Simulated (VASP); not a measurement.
# MnRh (Pm-3m) in VASP: a series of runs, part 2 of 2

VASP 6.6.1. The steps go on from the part before.

### Step 4. Single point, PBEsol, collinear spin, ferromagnetic start (10.00 Å³/atom)

This run uses another cell than the first one, of 10.00 Å³/atom.

INCAR reads:

```
SYSTEM = MnRh
PREC = Accurate
ENCUT = 520
EDIFF = 1E-6
ISMEAR = 0
SIGMA = 0.15
LREAL = .False.
LASPH = .True.
NELM = 150
ALGO = Fast
ISIF = 2
LWAVE = .False.
LCHARG = .True.
ISPIN = 2
MAGMOM = 2.8 0.8
LORBIT = 11
NUPDOWN = 3.6
LMAXMIX = 4
GGA = PS
LELF = .True.
LVHAR = .True.
NBANDS = 25
```

KPOINTS reads:

```
regular mesh
0
Gamma
  16 16 16
  0 0 0
```

POSCAR reads:

```
MnRh
1.0
    2.7143271330      0.0000000000      0.0000000000
    0.0000000000      2.7143271330      0.0000000000
    0.0000000000      0.0000000000      2.7143271330
Mn Rh
1 1
Direct
    0.0000000000      0.0000000000      0.0000000000
    0.5000000000      0.5000000000      0.5000000000
```

Potentials or basis: VASP PAW PBE potentials, release 64 (Mn_pv, Rh_pv).

Command:

```bash
$ cat potpaw_PBE.64/Mn_pv/POTCAR potpaw_PBE.64/Rh_pv/POTCAR > POTCAR
$ mpirun -np 1 vasp_std > vasp.out
```

OUTCAR:

```text
SYSTEM = MnRh
   PREC = Accurate
   ENCUT = 520
   EDIFF = 1E-6
   ISMEAR = 0
   LREAL = .False.
   LASPH = .True.
   NELM = 150
   ISIF = 2
   ISPIN = 2
   LORBIT = 11
   NUPDOWN = 3.6
   GGA = PS

 ion  position               nearest neighbor table
   1  0.000  0.000  0.000-   2 2.35   2 2.35   2 2.35   2 2.35   2 2.35   2 2.35   2 2.35   2 2.35

   2  0.500  0.500  0.500-   1 2.35   1 2.35   1 2.35   1 2.35   1 2.35   1 2.35   1 2.35   1 2.35

  LATTYP: Found a simple cubic cell.
 ALAT       =     2.7143271330

  Lattice vectors:

 A1 = (   2.7143271330,   0.0000000000,   0.0000000000)
 A2 = (   0.0000000000,   2.7143271330,   0.0000000000)
 A3 = (   0.0000000000,   0.0000000000,   2.7143271330)

Analysis of symmetry for initial positions (statically):
=====================================================================
 Subroutine PRICEL returns:
 Original cell was already a primitive cell.

 Routine SETGRP: Setting up the symmetry group for a
 simple cubic supercell.

 Subroutine GETGRP returns: Found 48 space group operations
 (whereof 48 operations were pure point group operations)
[... 863 lines left out ...]

 k-point     1 :       0.0000    0.0000    0.0000
  band No.  band energies     occupation
      1     -31.8979      1.00000
      2     -31.8979      1.00000
      3     -31.8979      1.00000
      4     -30.7457      1.00000
      5     -30.7457      1.00000
      6     -30.7457      1.00000
[... 661 lines left out ...]
     24      37.8731      0.00000
     25      39.4533      0.00000

 [... further k-points ...]
[... 5 lines left out ...]
  --------------------------------------------------------------------------------------
  -------------------------------------------------------------------------------------
  Total       14.8210279     14.8210279     14.8210279     -0.0000000     -0.0000000      0.0000000
  in kB     1187.4144846   1187.4144846   1187.4144846     -0.0000000     -0.0000000      0.0000000
  external PRESSURE =    1187.4144846 kB  Pullay stress =       0.0000000 kB

 VOLUME and BASIS-vectors are now :
 -----------------------------------------------------------------------------
  energy-cutoff  :      520.00
  volume of cell :       20.00
      direct lattice vectors                 reciprocal lattice vectors
     2.714327133  0.000000000  0.000000000     0.368415431  0.000000000  0.000000000
     0.000000000  2.714327133  0.000000000     0.000000000  0.368415431  0.000000000
     0.000000000  0.000000000  2.714327133     0.000000000  0.000000000  0.368415431

 POSITION                                       TOTAL-FORCE (eV/Angst)
 -----------------------------------------------------------------------------------
      0.00000      0.00000      0.00000         0.000000      0.000000      0.000000
      1.35716      1.35716      1.35716         0.000000      0.000000      0.000000
 -----------------------------------------------------------------------------------
    total drift:                               -0.000000      0.000000     -0.000000

  FREE ENERGIE OF THE ION-ELECTRON SYSTEM (eV)
  ---------------------------------------------------
  free  energy   TOTEN  =       -16.1370439095 eV

  energy  without entropy=      -16.1210263781  energy(sigma->0) =      -16.12903514

 total charge

# of ion       s       p       d       tot
------------------------------------------
    1        0.473   6.512   5.312  12.297
    2        0.544   6.505   7.411  14.459
--------------------------------------------------
tot          1.017  13.016  12.723  26.757

 magnetization (x)

# of ion       s       p       d       tot
------------------------------------------
    1        0.010   0.022   2.788   2.821
    2       -0.006   0.005   0.700   0.699
--------------------------------------------------
tot          0.005   0.027   3.487   3.519
```

OSZICAR:

```text
N       E                     dE             d eps       ncg     rms          rms(c)
DAV:   1     0.284068060555E+03    0.28407E+03   -0.15374E+04 17196   0.146E+03
DAV:   2    -0.787120057894E+01   -0.29194E+03   -0.27785E+03 16890   0.422E+02
DAV:   3    -0.174394061476E+02   -0.95682E+01   -0.94819E+01 17816   0.849E+01
DAV:   4    -0.175073049687E+02   -0.67899E-01   -0.67848E-01 19590   0.708E+00
DAV:   5    -0.175080557850E+02   -0.75082E-03   -0.75012E-03 18697   0.765E-01    0.290E+01
RMM:   6    -0.169660454372E+02    0.54201E+00   -0.33603E+00 19775   0.153E+01    0.175E+01
RMM:   7    -0.165565206131E+02    0.40952E+00   -0.11802E+00 18951   0.847E+00    0.117E+01
RMM:   8    -0.161347723509E+02    0.42175E+00   -0.17376E-01 20058   0.338E+00    0.338E+00
RMM:   9    -0.161345568675E+02    0.21548E-03   -0.17549E-02 20098   0.118E+00    0.158E+00
RMM:  10    -0.161369441928E+02   -0.23873E-02   -0.21288E-03 20346   0.425E-01    0.288E-01
RMM:  11    -0.161369842652E+02   -0.40072E-04   -0.44346E-04 20653   0.192E-01    0.918E-02
RMM:  12    -0.161370407555E+02   -0.56490E-04   -0.78114E-05 21809   0.856E-02    0.441E-02
RMM:  13    -0.161370443316E+02   -0.35760E-05   -0.16217E-05 20535   0.331E-02    0.204E-02
RMM:  14    -0.161370439095E+02    0.42206E-06   -0.22649E-06 16556   0.124E-02
   1 F= -.16137044E+02 E0= -.16129035E+02  d E =-.160175E-01  mag=     3.6000
```

stdout:

```text
POSCAR found type information on POSCAR MnRh
 POSCAR found :  2 types and       2 ions
 scaLAPACK will be used
 -----------------------------------------------------------------------------
|                                                                             |
|                                                                             |
|     You enforced a specific xc type in the INCAR file but a different       |
|     I HOPE YOU KNOW WHAT YOU ARE DOING!                                     |
|                                                                             |
 -----------------------------------------------------------------------------

 LDA part: xc-table for (Slater+PW92), standard interpolation
 POSCAR, INCAR and KPOINTS ok, starting setup
 FFT: planning ... GRIDC
 FFT: planning ... GRID_SOFT
 FFT: planning ... GRID
 WAVECAR not read
 entering main loop
```

Run time: 3.4 min. Hardware: 1 thread of Intel Xeon 8259CL, shared host; peak memory 0.23 GiB.

Results:

```
Free energy                                           : -16.1370 eV
Pressure                                              : 118.7 GPa
Net moment                                            : 3.60 μB per cell
Site moments                                          : Mn +2.82; Rh +0.70 μB
Valence electrons inside the program's atomic spheres : Mn 12.30; Rh 14.46
```

Caveat: the cell stands under pressure; the PAW data sets were made with another functional, which shifts forces and pressure a little; the total moment is fixed, so each spin has its own Fermi level and the state may be an excited one.

### Step 5. Overview

| fixed moment (μB) | cell | pressure (GPa) | moment (μB) |
| --- | --- | --- | --- |
| 3.15 | a = 3.107 Å, 2 atoms | -20.9 | 3.15 |
| 0.45 | a = 3.107 Å, 2 atoms | -32.1 | 0.45 |
| 3.6 | a = 2.714 Å, 2 atoms | 118.7 | 3.60 |

Alike in all rows: task single point; level PBEsol; potentials or basis VASP PAW PBE potentials, release 64 (Mn_pv, Rh_pv); spin collinear, ferromagnetic start; k mesh 16 × 16 × 16; cutoff (eV) 520; smearing gaussian 0.15 eV.

Caveats: the PAW data sets were made with another functional, which shifts forces and pressure a little; the total moment is fixed, so each spin has its own Fermi level and the state may be an excited one; the cell stands under tension (at least some runs); the cell stands under pressure (at least some runs).

Total energies depend on the potentials used, so only differences within one code and one set of settings carry meaning.
